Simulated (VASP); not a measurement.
# YAu (Pm-3m) in VASP: a series of runs, part 2 of 2

VASP 6.6.1. The steps go on from the part before.

## Step 3: Single point, PBEsol

This run uses another cell than the first one, of 21.64 Å³/atom, 1.021 times its volume.

File INCAR:

```
PREC     = Accurate       # precision mode
ENCUT    = 520            # plane-wave cutoff, eV
EDIFF    = 1E-6           # SCF threshold, eV
ISMEAR   = 0              # smearing method
SIGMA    = 0.1            # smearing width, eV
LREAL    = F              # projectors in reciprocal space
LASPH    = T              # aspherical terms in the spheres
NELM     = 60             # most SCF steps
ALGO     = Normal         # electronic algorithm
ISIF     = 2              # what is computed and relaxed
LWAVE    = F              # write WAVECAR
LCHARG   = F              # write CHGCAR
GGA      = PS             # functional
NBANDS   = 18             # bands
```

File KPOINTS:

```
Automatic mesh
0
Gamma
  8 8 8
```

File POSCAR:

```
YAu
1.0
    3.5108995090      0.0000000000      0.0000000000
    0.0000000000      3.5108995090      0.0000000000
    0.0000000000      0.0000000000      3.5108995090
Y Au
1 1
Direct
    0.5000000000      0.5000000000      0.5000000000
    0.0000000000      0.0000000000      0.0000000000
```

Potentials or basis: VASP PAW PBE potentials, release 64 (Y_sv, Au).

Started as:

```sh
$ cat potpaw_PBE.64/Y_sv/POTCAR potpaw_PBE.64/Au/POTCAR > POTCAR
$ mpirun -np 1 vasp_std > vasp.out
```

It took 13 s on 1 thread of Intel Xeon 6975P-C (Granite Rapids), shared host; peak memory 0.18 GiB.

It converged, with:

| Quantity | Value |
| --- | --- |
| Free energy | -12.4806 eV |
| Pressure | 2.9 GPa |
| Band gap on the k mesh | none (metal or under the smearing width) |

Levels at points of the mesh, in eV from the Fermi level:
| k point | band 9 | band 10 | band 11 | band 12 | band 13 | band 14 |
| --- | --- | --- | --- | --- | --- | --- |
| (0.00, 0.00, 0.00) | -4.73 | -4.73 | 0.80 | 0.80 | 4.57 | 4.57 |
| (0.50, 0.00, 0.00) | -4.55 | -3.62 | -3.13 | -0.23 | 1.24 | 1.24 |
| (0.50, 0.50, 0.00) | -3.97 | -2.97 | 0.11 | 0.11 | 1.36 | 3.82 |
| (0.50, 0.50, 0.50) | -3.94 | -2.05 | -2.05 | -2.05 | -0.10 | 5.60 |

Caveat: the PAW data sets were made with another functional, which shifts forces and pressure a little.

## Step 4: Single point, PBEsol

This run uses another cell than the first one, of 22.09 Å³/atom, 1.043 times its volume.

File INCAR:

```
  PREC = Accurate
  ENCUT = 520
  EDIFF = 1E-7
  ISMEAR = 0
  SIGMA = 0.1
  LREAL = F
  LASPH = T
  NELM = 60
  ALGO = Normal
  ISIF = 2
  LWAVE = F
  LCHARG = T
  GGA = PS
  LELF = T
  LVHAR = T
  NBANDS = 18
```

KPOINTS is that of step 3.

File POSCAR:

```
YAu
1.0
    3.5351133742      0.0000000000      0.0000000000
    0.0000000000      3.5351133742      0.0000000000
    0.0000000000      0.0000000000      3.5351133742
Y Au
1 1
Direct
    0.5000000000      0.5000000000      0.5000000000
    0.0000000000      0.0000000000      0.0000000000
```

Started as:

```sh
$ cat potpaw_PBE.64/Y_sv/POTCAR potpaw_PBE.64/Au/POTCAR > POTCAR
$ mpirun -np 1 vasp_std > vasp.out
```

It took 16 s on 1 thread of Intel Xeon 6975P-C (Granite Rapids), shared host; peak memory 0.18 GiB.

Results (log left out):

* Free energy: -12.4912 eV
* Pressure: 0.8 GPa
* Band gap on the k mesh: none (metal or under the smearing width)

Levels at points of the mesh, in eV from the Fermi level:
```csv
k point,band 8,band 9,band 10,band 11,band 12,band 13,band 14,band 15
"(0.00, 0.00, 0.00)",-4.66,-4.66,-4.66,0.78,0.78,4.47,4.47,4.47
"(0.50, 0.00, 0.00)",-4.82,-4.49,-3.56,-3.12,-0.19,1.24,1.24,3.90
"(0.50, 0.50, 0.00)",-5.23,-3.93,-2.95,0.09,0.09,1.32,3.73,3.73
"(0.50, 0.50, 0.50)",-3.90,-3.90,-1.98,-1.98,-1.98,-0.14,5.48,5.48
```

Caveat: the PAW data sets were made with another functional, which shifts forces and pressure a little. Spin-orbit coupling is left out, which matters for the levels of Au.

## Step 5: Single point, PBEsol

This run uses another cell than the first one, of 22.54 Å³/atom, 1.064 times its volume.

File INCAR:

```
SYSTEM = YAu
  PREC = Accurate
  ENCUT = 520
  EDIFF = 1E-6
  ISMEAR = 0
  SIGMA = 0.1
  LREAL = .False.
  LASPH = .True.
  NELM = 100
  ALGO = Normal
  ISIF = 2
  LWAVE = .False.
  LCHARG = .False.
  GGA = PS
  NBANDS = 18
```

File KPOINTS:

```
regular mesh
0
Gamma
  8 8 8
  0 0 0
```

File POSCAR:

```
YAu
1.0
    3.5590000000      0.0000000000      0.0000000000
    0.0000000000      3.5590000000      0.0000000000
    0.0000000000      0.0000000000      3.5590000000
Y Au
1 1
Direct
    0.5000000000      0.5000000000      0.5000000000
    0.0000000000      0.0000000000      0.0000000000
```

Started as:

```sh
$ cat potpaw_PBE.64/Y_sv/POTCAR potpaw_PBE.64/Au/POTCAR > POTCAR
$ mpirun -np 1 vasp_std > vasp.out
```

Wall time 13 s (1 thread of Intel Xeon 6975P-C (Granite Rapids), shared host); peak memory 0.18 GiB.

It converged, with:

* Free energy: -12.4904 eV
* Pressure: -1.1 GPa
* Band gap on the k mesh: none (metal or under the smearing width)

Levels at points of the mesh, in eV from the Fermi level:
| k point | band 8 | band 9 | band 10 | band 11 | band 12 | band 13 | band 14 | band 15 |
| --- | --- | --- | --- | --- | --- | --- | --- | --- |
| (0.00, 0.00, 0.00) | -4.59 | -4.59 | -4.59 | 0.77 | 0.77 | 4.37 | 4.37 | 4.37 |
| (0.50, 0.00, 0.00) | -4.75 | -4.43 | -3.51 | -3.11 | -0.15 | 1.24 | 1.24 | 3.83 |
| (0.50, 0.50, 0.00) | -5.14 | -3.88 | -2.92 | 0.08 | 0.08 | 1.28 | 3.65 | 3.65 |
| (0.50, 0.50, 0.50) | -3.85 | -3.85 | -1.91 | -1.91 | -1.91 | -0.18 | 5.36 | 5.36 |

Caveat: the PAW data sets were made with another functional, which shifts forces and pressure a little. Spin-orbit coupling is left out, which matters for the levels of Au.

## Step 6: Single point, PBEsol

This run uses another cell than the first one, of 22.99 Å³/atom, 1.085 times its volume.

File INCAR:

```
  PREC = Accurate
  ENCUT = 520
  EDIFF = 1E-6
  ISMEAR = 0
  SIGMA = 0.1
  LREAL = False
  LASPH = True
  NELM = 80
  ALGO = Normal
  ISIF = 2
  LWAVE = False
  LCHARG = False
  GGA = PS
  NBANDS = 18
```

File KPOINTS:

```
Automatic mesh
0
Gamma
  8 8 8
```

File POSCAR:

```
YAu
1.0
    3.5825702233      0.0000000000      0.0000000000
    0.0000000000      3.5825702233      0.0000000000
    0.0000000000      0.0000000000      3.5825702233
Y Au
1 1
Direct
    0.5000000000      0.5000000000      0.5000000000
    0.0000000000      0.0000000000      0.0000000000
```

Potentials or basis: VASP PAW PBE potentials, release 64 (Y_sv, Au).

Started as:

```sh
$ cat potpaw_PBE.64/Y_sv/POTCAR potpaw_PBE.64/Au/POTCAR > POTCAR
$ mpirun -np 1 vasp_std > vasp.out
```

Wall time 14 s (1 thread of Intel Xeon 6975P-C (Granite Rapids), shared host); peak memory 0.19 GiB.

The run converged. Its results:

| Property | Result |
| --- | --- |
| Free energy | -12.4794 eV |
| Pressure | -2.8 GPa |
| Band gap on the k mesh | none (metal or under the smearing width) |

Levels at points of the mesh, in eV from the Fermi level:
```
           k point  band 7  band 8  band 9  band 10  band 11  band 12  band 13  band 14  band 15  band 16
(0.00, 0.00, 0.00)   -5.71   -4.52   -4.52    -4.52     0.76     0.76     4.28     4.28     4.28     5.48
(0.50, 0.00, 0.00)   -4.68   -4.68   -4.37    -3.46    -3.10    -0.12     1.24     1.24     3.77     5.22
(0.50, 0.50, 0.00)   -5.05   -5.05   -3.84    -2.90     0.07     0.07     1.25     3.56     3.56     5.10
(0.50, 0.50, 0.50)   -5.09   -3.81   -3.81    -1.85    -1.85    -1.85    -0.21     5.24     5.24     6.72
```

Caveat: the PAW data sets were made with another functional, which shifts forces and pressure a little.

## Step 7: Overview

```csv
cell,gap on the mesh (eV),pressure (GPa)
"Pm-3m, 21.19 Å³/atom",none,5.3
"Pm-3m, 21.64 Å³/atom",none,2.9
"Pm-3m, 22.09 Å³/atom",none,0.8
"Pm-3m, 22.54 Å³/atom",none,-1.1
"Pm-3m, 22.99 Å³/atom",none,-2.8
```

Alike in all rows: task single point; level PBEsol; potentials or basis VASP PAW PBE potentials, release 64 (Y_sv, Au); no spin polarisation; k mesh 8 × 8 × 8; cutoff (eV) 520; smearing gaussian 0.1 eV.

Every run on the cell as given and a fine mesh finds a metal.

Caveats: the PAW data sets were made with another functional, which shifts forces and pressure a little.

Absolute energies hang on the potentials; compare differences alone.
